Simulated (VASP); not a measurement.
# Bi2Pd (Froodite) (C2/m) in VASP: settings compared

One crystal, Bi2Pd (Froodite), is run at these levels: PBE, PBEsol+D4, RPBE+D3, RPBE+D4; tasks: single point, relaxation of cell and atoms.

Program: VASP 6.6.1. These are calculated values, not measurements. Logs are shortened: lines on timing, memory, paths and dates and some standing lists are left out, and cuts for length are marked.

### Step 1. Starting point

The structure is monoclinic, space group C2/m (No. 12). Conventional cell: a = 12.740 Å, b = 4.250 Å, c = 5.665 Å, α = 90.00°, β = 102.58°, γ = 90.00°. Around Bi (site symmetry m) lie 3 Pd at 2.84 to 2.95 Å. Bi (site symmetry m) is surrounded by 4 Pd at 2.77 to 3.15 Å. Pd (site symmetry m) has 7 Bi at 2.77 to 3.15 Å and 2 Pd at 2.92 Å as nearest neighbours.

### Step 2. Single point, PBE

Contents of INCAR:

```
SYSTEM = Bi2Pd
ALGO = Normal
EDIFF = 1E-6
ENCUT = 520
GGA = PE
ISIF = 2
ISMEAR = 0
LASPH = .TRUE.
LCHARG = .FALSE.
LREAL = .FALSE.
LWAVE = .FALSE.
NELM = 100
PREC = Accurate
SIGMA = 0.012
```

Contents of KPOINTS:

```
k-points
0
G
  7 7 5
  0 0 0
```

Contents of POSCAR:

```
Bi2Pd
1.0
    6.3700000000     -2.1250000000      0.0000000000
    6.3700000000      2.1250000000      0.0000000000
   -1.2338515528      0.0000000000      5.5289994887
Bi Pd
4 2
Direct
    0.4240000000      0.4240000000      0.2040000000
    0.5760000000      0.5760000000      0.7960000000
    0.8440000000      0.8440000000      0.6790000000
    0.1560000000      0.1560000000      0.3210000000
    0.7740000000      0.7740000000      0.1800000000
    0.2260000000      0.2260000000      0.8200000000
```

Potentials or basis: VASP PAW PBE potentials, release 64 (Bi_d, Pd).

The run is started by

```console
$ cat potpaw_PBE.64/Bi_d/POTCAR potpaw_PBE.64/Pd/POTCAR > POTCAR
$ mpirun -np 1 vasp_std > vasp.out
```

OUTCAR:

```text
SYSTEM = Bi2Pd
   EDIFF = 1E-6
   ENCUT = 520
   GGA = PE
   ISIF = 2
   ISMEAR = 0
   LASPH = .TRUE.
   LREAL = .FALSE.
   NELM = 100
   PREC = Accurate

 ion  position               nearest neighbor table
   1  0.424  0.424  0.204-   5 2.84   5 2.84   6 2.95   2 3.32   2 3.49   4 3.58   4 3.58   3 3.62
                             3 3.62   4 3.62   3 3.74   3 3.74
   2  0.576  0.576  0.796-   6 2.84   6 2.84   5 2.95   1 3.32   1 3.49   3 3.58   3 3.58   4 3.62
                             4 3.62   3 3.62   4 3.74   4 3.74
   3  0.844  0.844  0.679-   5 2.77   6 2.82   6 2.82   5 3.15   4 3.50   4 3.50   2 3.58   2 3.58
                             1 3.62   1 3.62   2 3.62   1 3.74   1 3.74
   4  0.156  0.156  0.321-   6 2.77   5 2.82   5 2.82   6 3.15   3 3.50   3 3.50   1 3.58   1 3.58
                             2 3.62   2 3.62   1 3.62   2 3.74   2 3.74
   5  0.774  0.774  0.180-   3 2.77   4 2.82   4 2.82   1 2.84   1 2.84   6 2.92   6 2.92   2 2.95
                             3 3.15
   6  0.226  0.226  0.820-   4 2.77   3 2.82   3 2.82   2 2.84   2 2.84   5 2.92   5 2.92   1 2.95
                             4 3.15

  LATTYP: Found a base centered monoclinic cell.
 ALAT       =    12.7400000000
 B/A-ratio  =     0.3335949765
 C/A-ratio  =     0.4446624804
 COS(beta)  =    -0.2178025689

  Lattice vectors:

 A1 = (   6.3700000000,  -2.1250000000,   0.0000000000)
 A2 = (   6.3700000000,   2.1250000000,   0.0000000000)
 A3 = (  -1.2338515528,   0.0000000000,   5.5289994887)

Analysis of symmetry for initial positions (statically):
=====================================================================
 Subroutine PRICEL returns:
 Original cell was already a primitive cell.

 Routine SETGRP: Setting up the symmetry group for a
 base centered monoclinic supercell.

 Subroutine GETGRP returns: Found  4 space group operations
 (whereof  4 operations were pure point group operations)
 out of a pool of  4 trial point group operations.

The static configuration has the point symmetry C_2h.

Analysis of symmetry for dynamics (positions and initial velocities):
=====================================================================
 Subroutine PRICEL returns:
 Original cell was already a primitive cell.

 Routine SETGRP: Setting up the symmetry group for a
 base centered monoclinic supercell.

 Subroutine GETGRP returns: Found  4 space group operations
 (whereof  4 operations were pure point group operations)
 out of a pool of  4 trial point group operations.

The dynamic configuration has the point symmetry C_2h.

 Subroutine INISYM returns: Found  4 space group operations
 (whereof  4 operations are pure point group operations),
 and found     1 'primitive' translations

----------------------------------------------------------------------------------------

                                     Primitive cell

  volume of cell :     149.6838

  direct lattice vectors                    reciprocal lattice vectors
     6.370000000 -2.125000000  0.000000000     0.078492936 -0.235294118  0.017516484
     6.370000000  2.125000000  0.000000000     0.078492936  0.235294118  0.017516484
    -1.233851553  0.000000000  5.528999489     0.000000000  0.000000000  0.180864549

  length of vectors
     6.715096798  6.715096798  5.665000000     0.248658983  0.248658983  0.180864549

  position of ions in fractional coordinates (direct lattice)
     0.424000000  0.424000000  0.204000000
     0.576000000  0.576000000  0.796000000
     0.844000000  0.844000000  0.679000000
     0.156000000  0.156000000  0.321000000
     0.774000000  0.774000000  0.180000000
     0.226000000  0.226000000  0.820000000

  ion indices of the primitive-cell ions
   primitive index   ion index
                 1           1
                 2           2
                 3           3
                 4           4
                 5           5
                 6           6

----------------------------------------------------------------------------------------

 KPOINTS: k-points

Automatic generation of k-mesh.
 Grid dimensions read from file:
 generate k-points for:    7    7    5

 Generating k-lattice:

  Cartesian coordinates                     Fractional coordinates (reciprocal lattice)
     0.011213277 -0.033613445  0.002502355     0.142857143 -0.000000000  0.000000000
     0.011213277  0.033613445  0.002502355    -0.000000000  0.142857143  0.000000000
     0.000000000  0.000000000  0.036172910     0.000000000  0.000000000  0.200000000

  Length of vectors
     0.035522712  0.035522712  0.036172910

  Shift w.r.t. Gamma in fractional coordinates (k-lattice)
     0.000000000  0.000000000  0.000000000

 Subroutine IBZKPT returns following result:
 ===========================================

 Found     72 irreducible k-points:

 Following reciprocal coordinates:
            Coordinates               Weight
  0.000000  0.000000  0.000000      1.000000
  0.142857  0.000000  0.000000      4.000000
  0.285714  0.000000  0.000000      4.000000
  0.428571  0.000000  0.000000      4.000000
  0.142857  0.142857  0.000000      2.000000
  0.285714  0.142857  0.000000      4.000000
[... 16 lines left out ...]
 -0.142857 -0.000000  0.200000      4.000000
  0.142857  0.142857  0.200000      2.000000
 [... further k-points ...]
   k-points           NKPTS =     72   k-points in BZ     NKDIM =     72   number of bands    NBANDS=     48
   number of dos      NEDOS =    301   number of ions     NIONS =      6
   total plane-waves  NPLWV = 105000
   dimension x,y,z NGX =    50 NGY =   50 NGZ =   42
   dimension x,y,z NGXF=   100 NGYF=  100 NGZF=   84
   ions per type =               4   2
   NGX,Y,Z   is equivalent  to a cutoff of  12.38, 12.38, 12.33 a.u.
   NGXF,Y,Z  is equivalent  to a cutoff of  24.76, 24.76, 24.65 a.u.
 SYSTEM =  Bi2Pd
   PREC   = accura    normal or accurate (medium, high low for compatibility)
   ISTART =      0    job   : 0-new  1-cont  2-samecut
   ICHARG =      2    charge: 1-file 2-atom 10-const
   ISPIN  =      1    spin polarized calculation?
   LNONCOLLINEAR =      F non collinear calculations
   LSORBIT =      F    spin-orbit coupling
   LASPH  =      T    aspherical Exc in radial PAW
   ENCUT  =  520.0 eV  38.22 Ry    6.18 a.u.  12.49 12.49 10.53*2*pi/ulx,y,z
   NELM   =    100;   NELMIN=  2; NELMDL= -5     # of ELM steps
   EDIFF  = 0.1E-05   stopping-criterion for ELM
   LREAL  =      F    real-space projection
   EDIFFG = 0.1E-04   stopping-criterion for IOM
   NSW    =      0    number of steps for IOM
   IBRION =     -1    ionic relax: 0-MD 1-quasi-New 2-CG
   NFREE  =      0    steps in history (QN), initial steepest desc. (CG)
   ISIF   =      2    stress and relaxation
   ISYM   =      2    0-nonsym 1-usesym 2-fastsym
   POTIM  = 0.5000    time-step for ionic-motion
   TEBEG  =    0.0;   TEEND  =   0.0 temperature during run
   PSTRESS=    0.0 pullay stress
   NELECT =      80.0000    total number of electrons
   NUPDOWN=      -1.0000    fix difference up-down
   EMIN   =  10.00;   EMAX   =-10.00  energy-range for DOS
   EFERMI =   0.00;   METHOD = LEGACY
   ISMEAR =     0;   SIGMA  =   0.01  broadening in eV -4-tet -1-fermi 0-gaus
   EFERMI_NEDOS =   21; number of points for ismear=-14 and -15
   IALGO  =     38    algorithm
   IMIX   =      4    mixing-type and parameters
     AMIX     =   0.40;   BMIX     =  1.00
     AMIX_MAG =   1.60;   BMIX_MAG =  1.00
  volume/ion in A,a.u.               =      24.95       168.35
  Fermi-wavevector in a.u.,A,eV,Ry     =   1.328556  2.510607 24.015112  1.765061
  Thomas-Fermi vector in A             =   2.457785
   LORBIT       =      0    0 simple, 1 ext, 2 COOP (PROOUT), +10 PAW based schemes
   GGA     = PE    functional components
   LHFCALC =     F    Hartree Fock is set to
   AEXX    =    0.0000 exact exchange contribution
   IVDW    =     0    specifies the selected vdW correction
   LEPSILON=     F    determine dielectric tensor
   LRPA    =     F    only Hartree local field effects (RPA)
 non-spin polarized calculation
 Gauss-broadening in eV      SIGMA  =   0.01
  energy-cutoff  :      520.00
  volume of cell :      149.68
 maximum number of plane-waves:      4051
 NGX is ok and might be reduce to    50
   NGX = 25   NGY = 25   NGZ = 21

 number of electron      80.0000004 magnetization

 Free energy of the ion-electron system (eV)
  ---------------------------------------------------
  ext. energy  EPLUGINS =         0.00000000
  ---------------------------------------------------
  free energy    TOTEN  =       -27.27517891 eV

  energy without entropy =      -27.27480998  energy(sigma->0) =      -27.27499444

 E-fermi :   8.6517     XC(G=0): -10.9221

 val. band max:        8.6514333855   @ k =  -0.1429  -0.1429   0.4000
 cond. band min:       8.6536472035   @ k =   0.4286   0.0000   0.4000
 fundamental gap:      0.0022138180
 Fermi energy:         8.6516591478

 k-point     1 :       0.0000    0.0000    0.0000
  band No.  band energies     occupation
      1     -14.3081      2.00000
      2     -14.2808      2.00000
      3     -14.2736      2.00000
      4     -14.2655      2.00000
      5     -14.2646      2.00000
      6     -14.2534      2.00000
[... 40 lines left out ...]
     47      12.8030      0.00000
     48      13.1693      0.00000

 k-point     2 :       0.1429    0.0000    0.0000
  band No.  band energies     occupation
      1     -14.3081      2.00000
      2     -14.2792      2.00000
      3     -14.2746      2.00000
      4     -14.2675      2.00000
      5     -14.2649      2.00000
      6     -14.2558      2.00000
[... 40 lines left out ...]
     47      13.1974      0.00000
     48      13.7851      0.00000

 k-point     3 :       0.2857    0.0000    0.0000
  band No.  band energies     occupation
      1     -14.3057      2.00000
      2     -14.2845      2.00000
      3     -14.2770      2.00000
      4     -14.2715      2.00000
      5     -14.2590      2.00000
      6     -14.2538      2.00000
[... 40 lines left out ...]
     47      13.1463      0.00000
     48      14.2564      0.00000

 k-point     4 :       0.4286    0.0000    0.0000
  band No.  band energies     occupation
      1     -14.2997      2.00000
      2     -14.2881      2.00000
      3     -14.2816      2.00000
      4     -14.2773      2.00000
      5     -14.2590      2.00000
      6     -14.2431      2.00000
[... 958 lines left out ...]
     47      13.4425      0.00000
     48      14.4561      0.00000

 k-point    23 :      -0.1429   -0.0000    0.2000
  band No.  band energies     occupation
      1     -14.3079      2.00000
      2     -14.2780      2.00000
      3     -14.2763      2.00000
      4     -14.2677      2.00000
      5     -14.2667      2.00000
      6     -14.2500      2.00000
[... 40 lines left out ...]
     47      13.2422      0.00000
     48      13.8222      0.00000

 k-point    24 :       0.1429    0.1429    0.2000
  band No.  band energies     occupation
      1     -14.3084      2.00000
      2     -14.2850      2.00000
      3     -14.2724      2.00000
      4     -14.2643      2.00000
      5     -14.2612      2.00000
      6     -14.2495      2.00000
[... 40 lines left out ...]
     47      12.7834      0.00000
     48      13.6083      0.00000

 [... further k-points ...]

------------------------ aborting loop because EDIFF is reached ----------------------------------------

  FORCE on cell =-STRESS in cart. coord.  units (eV):
  Direction    XX          YY          ZZ          XY          YZ          ZX
  --------------------------------------------------------------------------------------
  -------------------------------------------------------------------------------------
  Total        3.7268688      3.6562200      4.1788952      0.0000000      0.0000000     -0.2474687
  in kB       39.8914454     39.1352389     44.7298200      0.0000000      0.0000000     -2.6488414
  external PRESSURE =      41.2521681 kB  Pullay stress =       0.0000000 kB

 VOLUME and BASIS-vectors are now :
 -----------------------------------------------------------------------------
  energy-cutoff  :      520.00
  volume of cell :      149.68
      direct lattice vectors                 reciprocal lattice vectors
     6.370000000 -2.125000000  0.000000000     0.078492936 -0.235294118  0.017516484
     6.370000000  2.125000000  0.000000000     0.078492936  0.235294118  0.017516484
    -1.233851553  0.000000000  5.528999489     0.000000000  0.000000000  0.180864549

 POSITION                                       TOTAL-FORCE (eV/Angst)
 -----------------------------------------------------------------------------------
      5.15005      0.00000      1.12792         0.222014      0.000000      0.097179
      6.35609      0.00000      4.40108        -0.222014      0.000000     -0.097179
      9.91477      0.00000      3.75419         0.305179      0.000000      0.313679
      1.59137      0.00000      1.77481        -0.305179      0.000000     -0.313679
      9.63867      0.00000      0.99522         0.069613      0.000000     -0.485770
      1.86748      0.00000      4.53378        -0.069613      0.000000      0.485770
 -----------------------------------------------------------------------------------
    total drift:                                0.000000      0.000000     -0.000000

  FREE ENERGIE OF THE ION-ELECTRON SYSTEM (eV)
  ---------------------------------------------------
  free  energy   TOTEN  =       -27.2751789083 eV

  energy  without entropy=      -27.2748099811  energy(sigma->0) =      -27.27499444
```

It took 10 min on 1 thread of Intel Xeon Platinum 8488C (Sapphire Rapids), shared host; peak memory 0.57 GiB.

What came out:

```
Free energy            : -27.2752 eV
Pressure               : 4.1 GPa
Largest force          : 0.491 eV/Å
Band gap on the k mesh : none (metal or under the smearing width)
```

Forces on the atoms (eV/Å):
```
Bi   0.222  0.000  0.097
Bi  -0.222  0.000 -0.097
Bi   0.305  0.000  0.314
Bi  -0.305  0.000 -0.314
Pd   0.070  0.000 -0.486
Pd  -0.070  0.000  0.486
```

Caveat: spin-orbit coupling is left out, which moves the levels of the heavy elements.

### Step 3. Single point, PBE

Contents of INCAR:

```
  PREC = Accurate
  ENCUT = 520
  EDIFF = 1E-6
  ISMEAR = 0
  SIGMA = 0.011
  LREAL = F
  LASPH = T
  NELM = 60
  ALGO = Normal
  ISIF = 2
  LWAVE = F
  LCHARG = T
  GGA = PE
  LELF = T
  LVHAR = T
```

Contents of KPOINTS:

```
regular mesh
0
Gamma
  7 7 5
```

POSCAR is that of step 2.

Potentials or basis: VASP PAW PBE potentials, release 64 (Bi_d, Pd).

The run is started by

```console
$ cat potpaw_PBE.64/Bi_d/POTCAR potpaw_PBE.64/Pd/POTCAR > POTCAR
$ mpirun -np 1 vasp_std > vasp.out
```

Run time: 11 min. Hardware: 1 thread of Intel Xeon Platinum 8375C at 2.90GHz (Ice Lake), shared host; peak memory 0.57 GiB.

Results (log left out):

| Quantity | Value |
| --- | --- |
| Free energy | -27.2751 eV |
| Pressure | 4.1 GPa |
| Largest force | 0.491 eV/Å |
| Band gap on the k mesh | none (metal or under the smearing width) |

Forces in eV/Å, atoms in the order of the input:
```
Bi   0.222  0.000  0.097
Bi  -0.222  0.000 -0.097
Bi   0.305  0.000  0.314
Bi  -0.305  0.000 -0.314
Pd   0.069  0.000 -0.486
Pd  -0.069  0.000  0.486
```

Stress tensor (GPa, compression positive):
```
 3.99  0.00 -0.27
 0.00  3.91  0.00
-0.27  0.00  4.48
```

Levels at points of the mesh, in eV from the Fermi level:
```
           k point  band 36  band 37  band 38  band 39  band 40  band 41  band 42  band 43  band 44  band 45
(0.00, 0.00, 0.00)    -2.30    -1.86    -1.27    -0.12     0.35     0.35     2.51     2.53     2.77     3.15
```

Caveat: spin-orbit coupling is left out, which moves the levels of the heavy elements.

### Step 4. Relaxation of cell and atoms, PBEsol+D4

Contents of INCAR:

```
  PREC = Accurate
  ENCUT = 600
  EDIFF = 1E-6
  ISMEAR = -1
  SIGMA = 0.05
  LREAL = F
  LASPH = T
  NELM = 80
  ALGO = Normal
  ISIF = 3
  LWAVE = F
  LCHARG = F
  GGA = PS
  IVDW = 13
  IBRION = 2
  NSW = 60
  EDIFFG = -0.01
```

Contents of KPOINTS:

```
Automatic mesh
0
Gamma
  5 5 4
```

POSCAR is that of step 3.

The run is started by

```console
$ cat potpaw_PBE.64/Bi_d/POTCAR potpaw_PBE.64/Pd/POTCAR > POTCAR
$ mpirun -np 1 vasp_std > vasp.out
```

Run time: 51 min. Hardware: 1 thread of AMD EPYC 9R45 (Zen 5), shared host; peak memory 0.52 GiB.

It converged, with:

* Free energy: -32.6674 eV
* Relaxed volume: 24.10 Å³/atom
* Relaxed cell: a = 6.614 Å, b = 6.614 Å, c = 5.614 Å, α = 101.75°, β = 101.75°, γ = 37.07°
* Space group after relaxing (to 0.05 Å): C2/m (No. 12)
* Energy gained by relaxing: 14.5 meV/atom
* Ionic steps: 21
* Pressure after relaxing: 0.0 GPa
* Largest force after relaxing: 0.008 eV/Å
* Band gap on the k mesh: none (metal or under the smearing width)
* Dispersion energy per atom: -0.320 eV

Forces in eV/Å, atoms in the order of the input:
```
Bi   0.002  0.000 -0.001
Bi  -0.002  0.000  0.001
Bi   0.000  0.000  0.005
Bi   0.000  0.000 -0.005
Pd  -0.003  0.000  0.008
Pd   0.003  0.000 -0.008
```

Step by step:
| step | energy change (eV) | largest force (eV/Å) | pressure (GPa) | volume (Å³) |
| --- | --- | --- | --- | --- |
| 1 | 0.0000 | 0.4592 | -2.00 | 149.68 |
| 2 | -0.0305 | 0.4339 | 2.09 | 143.05 |
| 3 | -0.0396 | 0.3696 | 0.67 | 145.14 |
| 4 | -0.0682 | 0.2304 | 0.33 | 144.92 |
| 5 | -0.0751 | 0.1437 | 0.11 | 144.74 |
| 6 | -0.0789 | 0.0782 | -0.22 | 145.09 |
| 7 | -0.0797 | 0.0857 | -0.46 | 145.33 |
| 8 | -0.0818 | 0.0662 | -0.10 | 144.70 |
| 9 | -0.0822 | 0.0631 | 0.10 | 144.37 |
| 10 | -0.0831 | 0.0576 | 0.09 | 144.38 |
| 11 | -0.0847 | 0.0422 | 0.07 | 144.38 |
| 12 | -0.0850 | 0.0347 | 0.05 | 144.39 |
| 13 | -0.0859 | 0.0354 | -0.06 | 144.58 |
| 14 | -0.0865 | 0.0349 | -0.26 | 144.96 |
| 15 | -0.0870 | 0.0168 | -0.08 | 144.71 |
| 16 | -0.0870 | 0.0151 | -0.05 | 144.65 |
| 17 | -0.0870 | 0.0186 | 0.03 | 144.53 |
| 18 | -0.0870 | 0.0163 | 0.01 | 144.62 |
| 19 | -0.0870 | 0.0151 | -0.01 | 144.63 |
| 20 | -0.0871 | 0.0133 | -0.01 | 144.62 |
| 21 | -0.0871 | 0.0080 | 0.01 | 144.58 |

Final structure:
```
Bi Pd
1.0
     6.27052   -2.10257    0.00482
     6.27052    2.10257    0.00482
    -1.21044    0.00000    5.48224
Bi Pd
4 2
Direct
  0.43069 0.43069 0.20982
  0.56931 0.56931 0.79018
  0.84368 0.84368 0.68281
  0.15632 0.15632 0.31719
  0.77813 0.77813 0.16893
  0.22187 0.22187 0.83107
```

Levels at points of the mesh, in eV from the Fermi level:
| k point | band 36 | band 37 | band 38 | band 39 | band 40 | band 41 | band 42 | band 43 | band 44 | band 45 |
| --- | --- | --- | --- | --- | --- | --- | --- | --- | --- | --- |
| (0.00, 0.00, 0.00) | -2.27 | -1.92 | -1.20 | -0.25 | 0.18 | 0.19 | 2.36 | 2.46 | 3.00 | 3.35 |
| (0.00, 0.00, 0.50) | -2.19 | -0.71 | -0.10 | 0.23 | 0.78 | 0.86 | 1.37 | 1.45 | 1.46 | 2.67 |

Caveat: the PAW data sets were made with another functional, which shifts forces and pressure a little; spin-orbit coupling is left out, which moves the levels of the heavy elements; pairwise dispersion overbinds metals, which lowers pressure and volume.

[end of part 1 of 2]
